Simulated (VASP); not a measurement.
# SrAlGeH (Cm) in VASP: single point with LDA

Aim: the single point of SrAlGeH with LDA.

Everything below comes from runs of VASP 6.6.1. Logs are shortened: lines on timing, memory, paths and dates and some standing lists are left out, and cuts for length are marked.

**1. The cell of the first run**

The structure is monoclinic, space group Cm (No. 8). Conventional cell: a = 7.257 Å, b = 4.169 Å, c = 4.757 Å, α = 90.00°, β = 90.00°, γ = 90.00°. Sr (site symmetry m) has 3 H at 2.45 Å and 3 Ge at 3.20 to 3.21 Å and 3 Al at 3.25 Å within 3.3 Å. Al (site symmetry m) has 1 H at 1.75 Å within 2.3 Å. Ge (site symmetry m) has 3 Al at 2.46 Å and 3 Sr at 3.20 to 3.21 Å and 3 H at 3.28 Å within 3.3 Å. Within 2.3 Å of H (site symmetry m) lie 1 Al at 1.75 Å.

**2. Single point, LDA (strain xx of -0.005, then relaxed in part)**

The input, INCAR:

```
SYSTEM = SrAlGeH
ALGO     = Normal         ! electronic algorithm
EDIFF    = 1E-6           ! SCF threshold, eV
ENCUT    = 520            ! plane-wave cutoff, eV
GGA      = CA             ! functional
ISIF     = 2              ! what is computed and relaxed
ISMEAR   = 0              ! smearing method
LASPH    = .TRUE.         ! aspherical terms in the spheres
LCHARG   = .FALSE.        ! write CHGCAR
LREAL    = .FALSE.        ! projectors in reciprocal space
LWAVE    = .FALSE.        ! write WAVECAR
NBANDS   = 22             ! bands
NELM     = 100            ! most SCF steps
PREC     = Accurate       ! precision mode
SIGMA    = 0.01           ! smearing width, eV
```

The input, KPOINTS:

```
k-points
0
G
  9 9 6
  0 0 0
```

The input, POSCAR:

```
SrAlGeH
1.0
    4.1687558493      0.0000000000      0.0000000000
   -2.0843779247      3.6283904198      0.0000000000
    0.0000000000      0.0000000000      4.7566292737
Sr Al Ge H
1 1 1 1
Direct
    0.3329589612      0.6659179224      0.0065880651
    0.0000228927      0.0000457854      0.4634631624
    0.6670661061      0.3341322123      0.5628063521
   -0.0000479600     -0.0000959201      0.0963404204
```

Potentials or basis: VASP PAW LDA potentials, release 64 (Sr_sv, Al, Ge_d, H).

The run is started by

```sh
$ cat potpaw_LDA.64/Sr_sv/POTCAR potpaw_LDA.64/Al/POTCAR potpaw_LDA.64/Ge_d/POTCAR potpaw_LDA.64/H/POTCAR > POTCAR
$ mpirun -np 1 vasp_std > vasp.out
```

OUTCAR:

```text
SYSTEM = SrAlGeH
   EDIFF = 1E-6
   ENCUT = 520
   GGA = CA
   ISIF = 2
   ISMEAR = 0
   LASPH = .TRUE.
   LREAL = .FALSE.
   NELM = 100
   PREC = Accurate

 ion  position               nearest neighbor table
   1  0.333  0.666  0.007-   4 2.45   4 2.45   4 2.45   3 3.20   3 3.20   3 3.21   2 3.25   2 3.25
                             2 3.25   2 3.53   2 3.53   2 3.54   3 3.58   3 3.58   3 3.59
   2  0.000  0.000  0.463-   4 1.75   3 2.46   3 2.46   3 2.46   1 3.25   1 3.25   1 3.25   1 3.53
                             1 3.53   1 3.54
   3  0.667  0.334  0.563-   2 2.46   2 2.46   2 2.46   1 3.20   1 3.20   1 3.21   1 3.58   1 3.58
                             1 3.59
   4  1.000  1.000  0.096-   2 1.75   1 2.45   1 2.45   1 2.45

  LATTYP: Found a base centered orthorhombic cell.
 ALAT       =     4.1687558493
 B/A-ratio  =     1.7407545805
 C/A-ratio  =     1.1410189144

  Lattice vectors:

 A1 = (   2.0843779247,  -3.6283904198,   0.0000000000)
 A2 = (   2.0843779246,   3.6283904198,   0.0000000000)
 A3 = (   0.0000000000,   0.0000000000,   4.7566292737)

Analysis of symmetry for initial positions (statically):
=====================================================================
 Subroutine PRICEL returns:
 Original cell was already a primitive cell.

 Routine SETGRP: Setting up the symmetry group for a
 base centered orthorhombic supercell.

 Subroutine GETGRP returns: Found  2 space group operations
 (whereof  2 operations were pure point group operations)
 out of a pool of  8 trial point group operations.

The static configuration has the point symmetry C_1h.

Analysis of symmetry for dynamics (positions and initial velocities):
=====================================================================
 Subroutine PRICEL returns:
 Original cell was already a primitive cell.

 Routine SETGRP: Setting up the symmetry group for a
 base centered orthorhombic supercell.

 Subroutine GETGRP returns: Found  2 space group operations
 (whereof  2 operations were pure point group operations)
 out of a pool of  8 trial point group operations.

The dynamic configuration has the point symmetry C_1h.

 Subroutine INISYM returns: Found  2 space group operations
 (whereof  2 operations are pure point group operations),
 and found     1 'primitive' translations

----------------------------------------------------------------------------------------

                                     Primitive cell

  volume of cell :      71.9482

  direct lattice vectors                    reciprocal lattice vectors
     4.168755849  0.000000000  0.000000000     0.239879723  0.137802150  0.000000000
    -2.084377925  3.628390420  0.000000000     0.000000000  0.275604300  0.000000000
     0.000000000  0.000000000  4.756629274     0.000000000  0.000000000  0.210232907

  length of vectors
     4.168755849  4.184477073  4.756629274     0.276643659  0.275604300  0.210232907

  position of ions in fractional coordinates (direct lattice)
     0.332958961  0.665917922  0.006588065
     0.000022893  0.000045785  0.463463162
     0.667066106  0.334132212  0.562806352
     0.999952040  0.999904080  0.096340420

  ion indices of the primitive-cell ions
   primitive index   ion index
                 1           1
                 2           2
                 3           3
                 4           4

----------------------------------------------------------------------------------------

 KPOINTS: k-points

Automatic generation of k-mesh.
 Grid dimensions read from file:
 generate k-points for:    9    9    6

 Generating k-lattice:

  Cartesian coordinates                     Fractional coordinates (reciprocal lattice)
     0.026653303  0.015311350  0.000000000     0.111111111  0.000000000  0.000000000
     0.000000000  0.030622700  0.000000000     0.000000000  0.111111111  0.000000000
     0.000000000  0.000000000  0.035038818     0.000000000  0.000000000  0.166666667

  Length of vectors
     0.030738184  0.030622700  0.035038818

  Shift w.r.t. Gamma in fractional coordinates (k-lattice)
     0.000000000  0.000000000  0.000000000

 Subroutine IBZKPT returns following result:
 ===========================================

 Found    140 irreducible k-points:

 Following reciprocal coordinates:
            Coordinates               Weight
  0.000000  0.000000  0.000000      1.000000
  0.111111  0.000000  0.000000      4.000000
  0.222222  0.000000  0.000000      4.000000
  0.333333  0.000000  0.000000      4.000000
  0.444444  0.000000  0.000000      4.000000
  0.000000  0.111111  0.000000      2.000000
[... 16 lines left out ...]
  0.333333  0.333333  0.000000      2.000000
  0.000000  0.444444  0.000000      2.000000
 [... further k-points ...]
   k-points           NKPTS =    140   k-points in BZ     NKDIM =    140   number of bands    NBANDS=     22
   number of dos      NEDOS =    301   number of ions     NIONS =      4
   total plane-waves  NPLWV =  36864
   dimension x,y,z NGX =    32 NGY =   32 NGZ =   36
   dimension x,y,z NGXF=    64 NGYF=   64 NGZF=   72
   ions per type =               1   1   1   1
   NGX,Y,Z   is equivalent  to a cutoff of  12.76, 12.71, 12.58 a.u.
   NGXF,Y,Z  is equivalent  to a cutoff of  25.52, 25.43, 25.16 a.u.
 SYSTEM =  SrAlGeH
   PREC   = accura    normal or accurate (medium, high low for compatibility)
   ISTART =      0    job   : 0-new  1-cont  2-samecut
   ICHARG =      2    charge: 1-file 2-atom 10-const
   ISPIN  =      1    spin polarized calculation?
   LNONCOLLINEAR =      F non collinear calculations
   LSORBIT =      F    spin-orbit coupling
   LASPH  =      T    aspherical Exc in radial PAW
   ENCUT  =  520.0 eV  38.22 Ry    6.18 a.u.   7.75  7.78  8.84*2*pi/ulx,y,z
   NELM   =    100;   NELMIN=  2; NELMDL= -5     # of ELM steps
   EDIFF  = 0.1E-05   stopping-criterion for ELM
   LREAL  =      F    real-space projection
   EDIFFG = 0.1E-04   stopping-criterion for IOM
   NSW    =      0    number of steps for IOM
   IBRION =     -1    ionic relax: 0-MD 1-quasi-New 2-CG
   NFREE  =      0    steps in history (QN), initial steepest desc. (CG)
   ISIF   =      2    stress and relaxation
   ISYM   =      2    0-nonsym 1-usesym 2-fastsym
   POTIM  = 0.5000    time-step for ionic-motion
   TEBEG  =    0.0;   TEEND  =   0.0 temperature during run
   PSTRESS=    0.0 pullay stress
   NELECT =      28.0000    total number of electrons
   NUPDOWN=      -1.0000    fix difference up-down
   EMIN   =  10.00;   EMAX   =-10.00  energy-range for DOS
   EFERMI =   0.00;   METHOD = LEGACY
   ISMEAR =     0;   SIGMA  =   0.01  broadening in eV -4-tet -1-fermi 0-gaus
   EFERMI_NEDOS =   21; number of points for ismear=-14 and -15
   IALGO  =     38    algorithm
   IMIX   =      4    mixing-type and parameters
     AMIX     =   0.40;   BMIX     =  1.00
     AMIX_MAG =   1.60;   BMIX_MAG =  1.00
  volume/ion in A,a.u.               =      17.99       121.38
  Fermi-wavevector in a.u.,A,eV,Ry     =   1.195238  2.258672 19.437187  1.428593
  Thomas-Fermi vector in A             =   2.331208
   LORBIT       =      0    0 simple, 1 ext, 2 COOP (PROOUT), +10 PAW based schemes
   GGA     = CA    functional components
   LHFCALC =     F    Hartree Fock is set to
   AEXX    =    0.0000 exact exchange contribution
   IVDW    =     0    specifies the selected vdW correction
   LEPSILON=     F    determine dielectric tensor
   LRPA    =     F    only Hartree local field effects (RPA)
 non-spin polarized calculation
 Gauss-broadening in eV      SIGMA  =   0.01
  energy-cutoff  :      520.00
  volume of cell :       71.95
 maximum number of plane-waves:      1958
   NGX = 15   NGY = 15   NGZ = 17

 number of electron      28.0000003 magnetization

 Free energy of the ion-electron system (eV)
  ---------------------------------------------------
  ext. energy  EPLUGINS =         0.00000000
  ---------------------------------------------------
  free energy    TOTEN  =       -17.09895897 eV

  energy without entropy =      -17.09895897  energy(sigma->0) =      -17.09895897

 E-fermi :   4.6679     XC(G=0): -10.1012

 val. band max:        4.5233157262   @ k =   0.0000   0.0000   0.5000
 cond. band min:       4.9898280653   @ k =  -0.4444  -0.0000   0.1667
 fundamental gap:      0.4665123391
 Fermi energy:         4.6678866471

 k-point     1 :       0.0000    0.0000    0.0000
  band No.  band energies     occupation
      1     -30.3687      2.00000
      2     -19.3215      2.00000
      3     -19.3211      2.00000
      4     -19.2713      2.00000
      5     -19.2708      2.00000
      6     -19.2682      2.00000
[... 14 lines left out ...]
     21       9.2398      0.00000
     22       9.2739      0.00000

 k-point     2 :       0.1111    0.0000    0.0000
  band No.  band energies     occupation
      1     -30.3667      2.00000
      2     -19.3215      2.00000
      3     -19.3206      2.00000
      4     -19.2714      2.00000
      5     -19.2710      2.00000
      6     -19.2679      2.00000
[... 14 lines left out ...]
     21       9.6240      0.00000
     22       9.7849      0.00000

 k-point     3 :       0.2222    0.0000    0.0000
  band No.  band energies     occupation
      1     -30.3617      2.00000
      2     -19.3217      2.00000
      3     -19.3192      2.00000
      4     -19.2720      2.00000
      5     -19.2713      2.00000
      6     -19.2670      2.00000
[... 14 lines left out ...]
     21      10.3696      0.00000
     22      10.6870      0.00000
[... 476 lines left out ...]
 k-point    23 :       0.3333    0.3333    0.0000
  band No.  band energies     occupation
      1     -30.3498      2.00000
      2     -19.3196      2.00000
      3     -19.3182      2.00000
      4     -19.2728      2.00000
      5     -19.2723      2.00000
      6     -19.2649      2.00000
[... 14 lines left out ...]
     21      11.1511      0.00000
     22      11.8887      0.00000

 k-point    24 :       0.0000    0.4444    0.0000
  band No.  band energies     occupation
      1     -30.3526      2.00000
      2     -19.3217      2.00000
      3     -19.3169      2.00000
      4     -19.2736      2.00000
      5     -19.2711      2.00000
      6     -19.2653      2.00000
[... 14 lines left out ...]
     21      12.2787      0.00000
     22      13.1757      0.00000

 [... further k-points ...]

------------------------ aborting loop because EDIFF is reached ----------------------------------------

  FORCE on cell =-STRESS in cart. coord.  units (eV):
  Direction    XX          YY          ZZ          XY          YZ          ZX
  --------------------------------------------------------------------------------------
  -------------------------------------------------------------------------------------
  Total        0.4456267      0.1853382      0.1239462     -0.0000000      0.0393942     -0.0000000
  in kB        9.9234343      4.1272016      2.7600950     -0.0000000      0.8772499     -0.0000000
  external PRESSURE =       5.6035770 kB  Pullay stress =       0.0000000 kB

 VOLUME and BASIS-vectors are now :
 -----------------------------------------------------------------------------
  energy-cutoff  :      520.00
  volume of cell :       71.95
      direct lattice vectors                 reciprocal lattice vectors
     4.168755849  0.000000000  0.000000000     0.239879723  0.137802150  0.000000000
    -2.084377925  3.628390420  0.000000000     0.000000000  0.275604300  0.000000000
     0.000000000  0.000000000  4.756629274     0.000000000  0.000000000  0.210232907

 POSITION                                       TOTAL-FORCE (eV/Angst)
 -----------------------------------------------------------------------------------
     -0.00000      2.41621      0.03134        -0.000000      0.000353      0.002800
      0.00000      0.00017      2.20452         0.000000     -0.000207      0.010908
      2.08438      1.21236      2.67706         0.000000     -0.000174     -0.008956
      2.08438      3.62804      0.45826        -0.000000      0.000028     -0.004752
 -----------------------------------------------------------------------------------
    total drift:                               -0.000000     -0.000365      0.000274

  FREE ENERGIE OF THE ION-ELECTRON SYSTEM (eV)
  ---------------------------------------------------
  free  energy   TOTEN  =       -17.0989589743 eV

  energy  without entropy=      -17.0989589743  energy(sigma->0) =      -17.09895897
```

It took 73 s on 1 thread of Intel Xeon 6975P-C (Granite Rapids), shared host; peak memory 0.35 GiB.

What came out:

```
Free energy            : -17.0990 eV
Pressure               : 0.6 GPa
Largest force          : 0.011 eV/Å
Band gap on the k mesh : 0.47 eV (least direct gap 1.40 eV)
```

Forces on the atoms (eV/Å):
```
Sr   0.000  0.000  0.003
Al   0.000  0.000  0.011
Ge   0.000  0.000 -0.009
H    0.000  0.000 -0.005
```

Stress tensor (GPa, compression positive):
```
0.99 0.00 0.00
0.00 0.41 0.09
0.00 0.09 0.28
```

Caveat: the cell differs from its parent crystal (strain xx of -0.005, then relaxed in part); an odd mesh through Γ misses points on the zone boundary, where band edges can lie.
